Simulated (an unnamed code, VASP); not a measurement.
# NiSe2 in two plane-wave programs

Wanted: the spread between two codes on one cell, functional and k mesh. The structure shown is the start of the unnamed-code relaxation below; VASP solves that cell, so the two are compared at the walk's first step.

Calculated with the unnamed code; plane waves, with VASP 6.6.1 beside it; PBE.

## 1. Set-up

The cell holds 3 atoms: 2 Se and 1 Ni. Cell: a = 3.801 Å, b = 6.583 Å, c = 28.433 Å, α = 90.0°, β = 90.0°, γ = 30.0°. Vacuum lies along c. The height across the vacuum is the one that the program set for its solve, not the one typed.

## 2. The unnamed code: relaxation, PBE

The unnamed code runs on its default PAW (the set named soft_2) files.

The two programs are compared at the cell with which this relaxation starts, whose forces are those of its first step.

The input, input.yaml:

```yaml
crystal:
  lattice:
    - [3.80050652, 0.0, 0.0]
    - [5.70075977, 3.29133519, 0.0]
    - [0.0, 0.0, 18.1434411]
  atoms:
    - { symbol: Se, position: [0.0, 0.33333333, 0.56384437] }
    - { symbol: Se, position: [0.0, 0.33333333, 0.43615563] }
    - { symbol: Ni, position: [0.0, 0.0, 0.5], spin: 1.0 }
  periodic: [true, true, false]
magnetization:
  spin_polarized: true
kpoints:
  mp_grid: { grid: [14, 14, 1] }
scf:
  occupations: { method: fermi_dirac, width: 0.05 }
hamiltonian:
  xc: pbe
  pseudopotentials: { kind: paw }
output:
  forces: true
  stress: true
relax:
  f_tol: 0.02
  max_steps: 50
  cell: {}
```

Started as:

```console
$ dft run input.yaml --threads 4 --pin off --max-ram 8192MiB --backend cpu --events-out ev --progress --plain --runs-dir out
```

Numbers of over 12 decimals in the logs are rounded to 6 here.

The program printed:

```text
Warning: crystal.periodic: the lattice vector that does not repeat stood 0.000° off the slab's normal, 18.143 Å along it as the deck builds it. The run solves the slab on a vector along the normal, 28.433 Å long, with every atom where it was (on the deck's vector they left 15.83 Å outside them, and the widest stretch free of ions among them is 1.16 Å). A fractional position that the run reports is one of the run's ce [...]
[...]
SCF iter   2: F=—  HF=-16778.131590 eV  |F-HF|=—  |Δ(HF+E_count)|=   5.25e-5  Δρ=6.56e-5 (↑3.93e-5 ↓6.56e-5)  dr2=1.32e-5  dr2_m=2.65e-6  M=0.001 μB ∫|m|=0.001 μB  β_m=0.48  ethr=1.69e-7  ⟨swp⟩=2.3  Hψ=2625  notcnv=0
SCF iter   3: F=—  HF=-16778.131592 eV  |F-HF|=—  |Δ(HF+E_count)|=   2.11e-6  Δρ=3.24e-5 (↑3.24e-5 ↓2.48e-5)  dr2=2.52e-6  dr2_m=1.13e-6  M=0.000 μB ∫|m|=0.000 μB  β_m=0.58  ethr=2.65e-8  ⟨swp⟩=3.2  Hψ=2767  notcnv=0
SCF iter   4: F=—  HF=-16778.131595 eV  |F-HF|=—  |Δ(HF+E_count)|=   2.99e-6  Δρ=1.34e-5 (↑6.96e-6 ↓1.34e-5)  dr2=4.49e-7  dr2_m=1.73e-7  M=0.000 μB ∫|m|=0.000 μB  β_m=0.59  ethr=5.03e-9  ⟨swp⟩=3.0  Hψ=2577  notcnv=0
SCF iter   5: F=—  HF=-16778.131596 eV  |F-HF|=—  |Δ(HF+E_count)|=   3.89e-7  Δρ=7.63e-6 (↑2.75e-6 ↓7.63e-6)  dr2=1.54e-7  dr2_m=3.96e-8  M=0.000 μB ∫|m|=0.000 μB  β_m=0.65  ethr=8.98e-10  ⟨swp⟩=2.3  Hψ=2157  notcnv=0
SCF iter   6: F=—  HF=-16778.131596 eV  |F-HF|=—  |Δ(HF+E_count)|=   4.25e-7  Δρ=2.31e-6 (↑8.95e-7 ↓2.31e-6)  dr2=1.18e-8  dr2_m=5.77e-9  M=0.000 μB ∫|m|=0.000 μB  β_m=0.82  ethr=3.08e-10  ⟨swp⟩=2.8  Hψ=2208  notcnv=0
SCF iter   7: F=—  HF=-16778.131596 eV  |F-HF|=—  |Δ(HF+E_count)|=   1.56e-7  Δρ=1.39e-6 (↑1.39e-6 ↓7.84e-7)  dr2=1.05e-8  dr2_m=3.05e-10  M=0.000 μB ∫|m|=0.000 μB  β_m=0.54  ethr=2.35e-11  ⟨swp⟩=3.0  Hψ=2990  notcnv=0
SCF iter   8: F=—  HF=-16778.131596 eV  |F-HF|=—  |Δ(HF+E_count)|=   3.81e-9  Δρ=1.12e-6 (↑1.12e-6 ↓9.41e-7)  dr2=1.12e-8  dr2_m=2.46e-11  M=0.000 μB ∫|m|=0.000 μB  β_m=0.57  ethr=2.09e-11  ⟨swp⟩=1.3  Hψ=1520  notcnv=0
SCF iter   9: F=-16778.131596 eV  HF=-16778.131596 eV  |F-HF|=4.86e-9  |Δ(HF+E_count)|=   1.97e-8  Δρ=4.37e-7 (↑4.37e-7 ↓3.54e-7)  dr2=1.77e-9  dr2_m=6.10e-12  M=0.000 μB ∫|m|=0.000 μB  ethr=1.69e-11  ⟨swp⟩=4.0  Hψ=5749  notcnv=0
the starting moments were not kept: the SCF closed with an absolute magnetisation of 7.2e-6 μB, where they sum to 1 μB in size (1 site). That is at most 0.1 of that sum. Measured as dr2_m measures the in/out step, that magnetisation stands 5.7e-11 eV from none, at or under the dr2_threshold of 8.4e-9 eV: it is no larger than a step whose dr2_m would equal this threshold.
SCF 6 converged in 9 iterations: F = -16778.131596 eV  dr2 = 1.77e-9
relax step   6: F+E_penalty+E_count = -16778.13159634 eV  Δ(F+E_penalty+E_count) = -1.903e-4 eV  max|allowed force component| = 2.134e-3 eV/Å  Δτ_max = 0.0055 Å  P = +0.018 N/m  Ω = 304.896 Å³  energy of the carried Pulay correction = +1.294e-3 eV  fix = [c, alpha, beta]  reactions: c +0.000 N/m  (9 SCF iters, dr2 threshold 8.44e-9 eV, accepted)
Basis set: ecut = 420 eV, 5909 PW (Γ), exchange–correlation on 48×90×384 points (8 copies of the dense FFT grid, shifted against one another)
Initial wavefunctions: pseudopotential atomic-orbital guess (no wavefunctions were taken with the density)
iter 1 solved again at ethr=6.09e-7 eV; its pass at ethr=3.10e-3 eV (dr2=3.05e-4 eV) is discarded
SCF iter   1: F=—  HF=-16778.130035 eV  |F-HF|=—  |Δ(HF+E_count)|=         —  Δρ=1.11e-4 (↑1.11e-4 ↓1.11e-4)  dr2=1.32e-4  dr2_m=1.48e-11  M=0.000 μB ∫|m|=0.000 μB  β_m=0.65  ethr=6.09e-7  ⟨swp⟩=5.2  Hψ=13732  notcnv=0
preconditioner: auto → LDOS  [metal: Δε(μ)=0.088 eV  Ē_g=8.980 eV  σ=0.050 eV  W_gap=0.41  n_scr=14 (ndim 8)  ℏωp=10.0 eV  f_vac=0.780  D(μ)=2.48/eV (n_scr^D=10)]
spin=Collinear: LDOS preconditioning applied to the charge; magnetization (m = ρ↑ − ρ↓) channel mixes plain (no charge-response kernel on spin).
SCF iter   2: F=—  HF=-16778.130086 eV  |F-HF|=—  |Δ(HF+E_count)|=   5.16e-5  Δρ=1.39e-4 (↑1.39e-4 ↓1.39e-4)  dr2=1.67e-4  dr2_m=8.44e-12  M=0.000 μB ∫|m|=0.000 μB  β_m=0.49  ethr=2.64e-7  ⟨swp⟩=2.6  Hψ=2960  notcnv=0
SCF iter   3: F=—  HF=-16778.130048 eV  |F-HF|=—  |Δ(HF+E_count)|=   3.80e-5  Δρ=4.35e-5 (↑4.35e-5 ↓4.34e-5)  dr2=2.40e-5  dr2_m=5.46e-12  M=0.000 μB ∫|m|=0.000 μB  β_m=0.61  ethr=2.64e-7  ⟨swp⟩=2.3  Hψ=1876  notcnv=0
SCF iter   4: F=—  HF=-16778.130066 eV  |F-HF|=—  |Δ(HF+E_count)|=   1.76e-5  Δρ=1.59e-5 (↑1.59e-5 ↓1.58e-5)  dr2=1.96e-6  dr2_m=2.43e-12  M=0.000 μB ∫|m|=0.000 μB  β_m=0.62  ethr=4.79e-8  ⟨swp⟩=2.2  Hψ=2076  notcnv=0
SCF iter   5: F=—  HF=-16778.130073 eV  |F-HF|=—  |Δ(HF+E_count)|=   6.77e-6  Δρ=4.86e-6 (↑4.83e-6 ↓4.86e-6)  dr2=1.60e-7  dr2_m=1.23e-12  M=0.000 μB ∫|m|=0.000 μB  β_m=0.56  ethr=3.91e-9  ⟨swp⟩=3.0  Hψ=2490  notcnv=0
SCF iter   6: F=—  HF=-16778.130075 eV  |F-HF|=—  |Δ(HF+E_count)|=   2.43e-6  Δρ=2.16e-6 (↑2.12e-6 ↓2.16e-6)  dr2=3.00e-8  dr2_m=1.30e-12  M=0.000 μB ∫|m|=0.000 μB  β_m=0.58  ethr=3.20e-10  ⟨swp⟩=2.7  Hψ=2136  notcnv=0
SCF iter   7: F=—  HF=-16778.130076 eV  |F-HF|=—  |Δ(HF+E_count)|=   7.03e-7  Δρ=1.10e-6 (↑1.09e-6 ↓1.10e-6)  dr2=9.06e-9  dr2_m=2.68e-13  M=0.000 μB ∫|m|=0.000 μB  β_m=0.41  ethr=6.00e-11  ⟨swp⟩=2.9  Hψ=2316  notcnv=0
SCF iter   8: F=—  HF=-16778.130076 eV  |F-HF|=—  |Δ(HF+E_count)|=   1.45e-8  Δρ=1.50e-7 (↑1.50e-7 ↓1.43e-7)  dr2=1.95e-10  dr2_m=1.51e-13  M=0.000 μB ∫|m|=0.000 μB  β_m=0.70  ethr=1.81e-11  ⟨swp⟩=2.3  Hψ=2212  notcnv=0
SCF iter   9: F=—  HF=-16778.130076 eV  |F-HF|=—  |Δ(HF+E_count)|=   1.25e-8  Δρ=5.81e-8 (↑5.35e-8 ↓5.81e-8)  dr2=8.05e-11  dr2_m=2.78e-14  M=0.000 μB ∫|m|=0.000 μB  β_m=0.78  ethr=1.00e-12  ⟨swp⟩=3.0  Hψ=2548  notcnv=0
SCF iter  10: F=—  HF=-16778.130076 eV  |F-HF|=—  |Δ(HF+E_count)|=  2.76e-10  Δρ=3.35e-8 (↑3.06e-8 ↓3.35e-8)  dr2=9.44e-12  dr2_m=6.85e-15  M=0.000 μB ∫|m|=0.000 μB  β_m=0.62  ethr=1.00e-12  ⟨swp⟩=2.1  Hψ=1917  notcnv=0
SCF iter  11: F=-16778.130076 eV  HF=-16778.130076 eV  |F-HF|=8.73e-11  |Δ(HF+E_count)|=  1.31e-10  Δρ=7.54e-9 (↑7.08e-9 ↓7.54e-9)  dr2=6.22e-13  dr2_m=3.62e-16  M=0.000 μB ∫|m|=0.000 μB  ethr=1.00e-12  ⟨swp⟩=7.0  Hψ=8146  notcnv=0
the starting moments were not kept: the SCF closed with an absolute magnetisation of 7.0e-8 μB, where they sum to 1 μB in size (1 site). That is at most 0.1 of that sum. Measured as dr2_m measures the in/out step, that magnetisation stands 5.7e-15 eV from none, at or under the dr2_threshold of 2.0e-11 eV: it is no larger than a step whose dr2_m would equal this threshold.
SCF 7 converged in 11 iterations: F = -16778.130076 eV  dr2 = 6.22e-13
relax step   7: F+E_penalty+E_count = -16778.13007603 eV  Δ(F+E_penalty+E_count) = +1.520e-3 eV  max|allowed force component| = 1.899e-3 eV/Å  Δτ_max = 0.0000 Å  P = +0.019 N/m  Ω = 304.896 Å³  fix = [c, alpha, beta]  reactions: c +0.000 N/m  stress off target by 1.90e-2 N/m on what of the cell is left free  SCF on the basis re-selected at this cell (its energy is not comparable with the rows above)  (11 SCF iters)
basis re-selected at this cell: Δ(F+E_penalty+E_count) = +1.520e-3 eV, ΔP = +0.001 N/m vs the last step (what re-selecting the basis moved, of the pressure what is left beyond the Pulay correction that the steps carried, after the strain that the cell walked since its last selection, with what the two solves' SCF thresholds leave and, on support functions, any second-order correction that the steps lacked; it is no measure of the basis error at this ecutwfc). The dense FFT grid was sized anew with the basis: this SCF ran on 24×45×192 points, the steps before it on 27×45×192, so part of this shift can come from that change (see relax.cell in the input reference). [rest of the remark cut]
SCF converged after 11 iterations
Magnetization: 0.0000 μB (25.0000 up, 25.0000 down)
Absolute magnetization: 0.0000 μB (∫|ρ↑−ρ↓|, with the PAW one-centre terms)
Spin contamination: 0.0000 ħ² per cell (⟨S²⟩ above its minimum at these occupations)
Per-site moments (μB) at R_I (Å): [(3.994477335635833e-9, 0.995232), (3.994477288793526e-9, 0.995232), (4.1669905043098e-8, 0.995232)]
Free energy (F): -16778.130076 eV
Harris-Foulkes:  -16778.130076 eV  (|F-HF|=8.73e-11)
Internal energy: -16778.109439 eV  (E = F + TS)
E sigma→0 (E₀):  -16778.119757 eV
Entropy (-TS):   -0.020637 eV (-6.879 meV/atom)
Fermi energy:    -4.326328 eV
--- Per-component energies (eV) ---
  E_band       = -1891.230947
  E_kinetic    = 517.984020
  E_local      = -131378.420258  (includes V_loc(G=0)·N_el)
  E_nonlocal   = -549.810909
  E_hartree    = 64959.219509
  E_xc         = -291.680660
  E_vxc        = -303.679494  (∫ρ·V_xc dr)
  E_paw        = -5456.905636  (= ΣΔE_a)
  E_vpaw       = -95.742720  (= ΣTr[D̂ρ^β])
  E_aug_tail   = -0.000651  (compensation charges beyond the density's cutoff)
  E_ewald      = 55421.505146
  E_smearing   = -0.020637  (= −TS)
  E_closure    = 0.000000  (closes the sum)
  Σ components = -16778.130076   (vs F -16778.130076, Δ=0.00e0)
--- Forces (eV/Å), atoms counted from 1 ---
  atom   1  Se    -0.00000000    -0.00000000    -0.00189945
  atom   2  Se     0.00000000    -0.00000000     0.00189945
  atom   3  Ni     0.00000000    -0.00000000    -0.00000000
  max |Σ_I F_I| component: 1.13e-16 eV/Å
--- 2D stress c σ (N/m, compression-positive) ---
        0.019015       0.000000       0.000000
        0.000000       0.019015       0.000000
        0.000000       0.000000       0.000000
  P = ½ c Tr σ = 0.0190 N/m
--- Relaxed structure (6 steps of the walk, 6 accepted, 1 SCFs on fresh bases) ---
  F+E_penalty+E_count = -16778.13007603 eV   max|allowed force component| = 1.899e-3 eV/Å   (the final SCF, on the basis selected at the relaxed cell)
  cell:  # Å, volume = 304.8958 Å³
    - [3.518810, 5.345565156877404e-9, 0]
    - [5.278215, 3.047379, 0]
    - [0, 0, 28.433426]
  atoms:
    - { symbol: Se, position: [1.1102230246251565e-16, 0.333333, 0.364822] }
    - { symbol: Se, position: [1.1102230246251565e-16, 0.333333, 0.273280] }
    - { symbol: Ni, position: [0, -1.233581139391486e-16, 0.319051] }
```

Wall time 30 s (4 threads of AMD EPYC 9R45 (Zen 5), shared host); peak memory 1 GiB.

## 3. VASP: single point, PBE, start cell

The same cell, functional, mesh and smearing now go to VASP, with its own data sets.

Lines of VASP's logs that name or quote its potential files are left out.

The input, INCAR:

```
SYSTEM = NiSe2
PREC = Accurate
ENCUT = 520
EDIFF = 1E-06
NELM = 200
ISMEAR = -1
SIGMA = 0.05
LREAL = .FALSE.
ALGO = Normal
GGA = PE
NBANDS = 18
ISPIN = 2
MAGMOM = 0 0 0
LASPH = .TRUE.
LMAXMIX = 4
LORBIT = 11
LWAVE = .FALSE.
LCHARG = .FALSE.
ISIF = 2
LDIPOL = .TRUE.
IDIPOL = 3
DIPOL = 0.5 0.5 0.319
LVHAR = .TRUE.
GGA_COMPAT = .FALSE.
NELMDL = -8
KPAR = 2
```

The input, POSCAR:

```
NiSe2
1.0
    3.8005070000      0.0000000000      0.0000000000
    5.7007600000      3.2913350000      0.0000000000
    0.0000000000      0.0000000000     28.4334260000
Se Ni
2 1
Direct
    0.9999997604      0.3333334346      0.3597905156
    0.9999997604      0.3333334346      0.2783120121
    0.0000000000      0.0000000000      0.3190512814
```

The input, KPOINTS:

```
Automatic mesh
0
Gamma
14 14 1
0 0 0
```

The projector-augmented-wave data sets are Se and Ni (PBE family, release 64).

Started as:

```console
$ mpirun -np 2 vasp_std
```

The program printed:

```text
[banner, memory and clock lines left out]
running    2 mpi-ranks, on    1 nodes
 distrk:  each k-point on    1 cores,    2 groups
 distr:  one band on    1 cores,    1 groups

 POSCAR found type information on POSCAR SeNi
 POSCAR found :  2 types and       3 ions
 LDA part: xc-table for (Slater+PW92), standard interpolation
 POSCAR, INCAR and KPOINTS ok, starting setup
 FFT: planning ... GRIDC
 FFT: planning ... GRID_SOFT
 FFT: planning ... GRID
 WAVECAR not read
 entering main loop
       N       E                     dE             d eps       ncg     rms          rms(c)
DAV:   1     0.149116010853E+03    0.14912E+03   -0.68166E+03  1728   0.854E+02
DAV:   2     0.670193129959E+01   -0.14241E+03   -0.13631E+03  2336   0.197E+02
DAV:   3    -0.126618289927E+02   -0.19364E+02   -0.18838E+02  2218   0.756E+01
DAV:   4    -0.133059114902E+02   -0.64408E+00   -0.63998E+00  2282   0.156E+01
DAV:   5    -0.133181527182E+02   -0.12241E-01   -0.12228E-01  2446   0.204E+00
DAV:   6    -0.133185014747E+02   -0.34876E-03   -0.34872E-03  2538   0.318E-01
DAV:   7    -0.133185086374E+02   -0.71628E-05   -0.71627E-05  2592   0.377E-02
DAV:   8    -0.133185086982E+02   -0.60789E-07   -0.60251E-07  2126   0.356E-03    0.106E+01
DAV:   9    -0.156956058669E+02   -0.23771E+01   -0.25988E+01  1856   0.752E+01    0.165E+01
DAV:  10    -0.127157241605E+02    0.29799E+01   -0.48704E+00  1976   0.610E+01    0.496E+00
DAV:  11    -0.128834797935E+02   -0.16776E+00   -0.42698E+00  2492   0.286E+01    0.601E+00
DAV:  12    -0.125685754566E+02    0.31490E+00   -0.20721E+00  1922   0.173E+01    0.579E-01
DAV:  13    -0.125734736790E+02   -0.48982E-02   -0.48999E-02  2176   0.160E+00    0.452E-01
DAV:  14    -0.125673161106E+02    0.61576E-02   -0.12478E-02  2324   0.144E+00    0.147E-01
[...]
DAV:  21    -0.125650596142E+02   -0.10872E-03   -0.15909E-05  1908   0.137E-02    0.456E-03
DAV:  22    -0.125651312343E+02   -0.71620E-04   -0.36488E-06  1946   0.905E-03    0.258E-03
DAV:  23    -0.125651857488E+02   -0.54515E-04   -0.23788E-06  1880   0.568E-03    0.136E-03
DAV:  24    -0.125652139218E+02   -0.28173E-04   -0.11478E-06  1828   0.466E-03    0.862E-04
DAV:  25    -0.125652302724E+02   -0.16351E-04   -0.58356E-07  1912   0.303E-03    0.600E-04
DAV:  26    -0.125652395827E+02   -0.93103E-05   -0.33329E-07  1810   0.167E-03    0.484E-04
DAV:  27    -0.125652469502E+02   -0.73675E-05   -0.32009E-07  1746   0.154E-03    0.213E-04
DAV:  28    -0.125652478215E+02   -0.87135E-06   -0.11701E-08  1764   0.650E-04
   1 F= -.12565248E+02 E0= -.12558501E+02  d E =-.134946E-01  mag=    -0.0000
```

Hardware: 2 MPI ranks of Intel Xeon Platinum 8375C at 2.90GHz (Ice Lake), shared host.

(Part 1 of 2 ends here.)

[Lines on the potential files, build, host, timing and source positions are cut from VASP's logs without a mark.]

[Logs are printed without paths, hosts, clocks, repeated set-up lines and the standing remarks that a program may print on its own settings, such as how far it seeks lower states.]

[Hosts, paths, dates, database ids (printed as entryN), source tags and the programs' standing remarks are cut or masked in the printed files.]

[VASP runs that did not converge can be left out without a line of their own.]
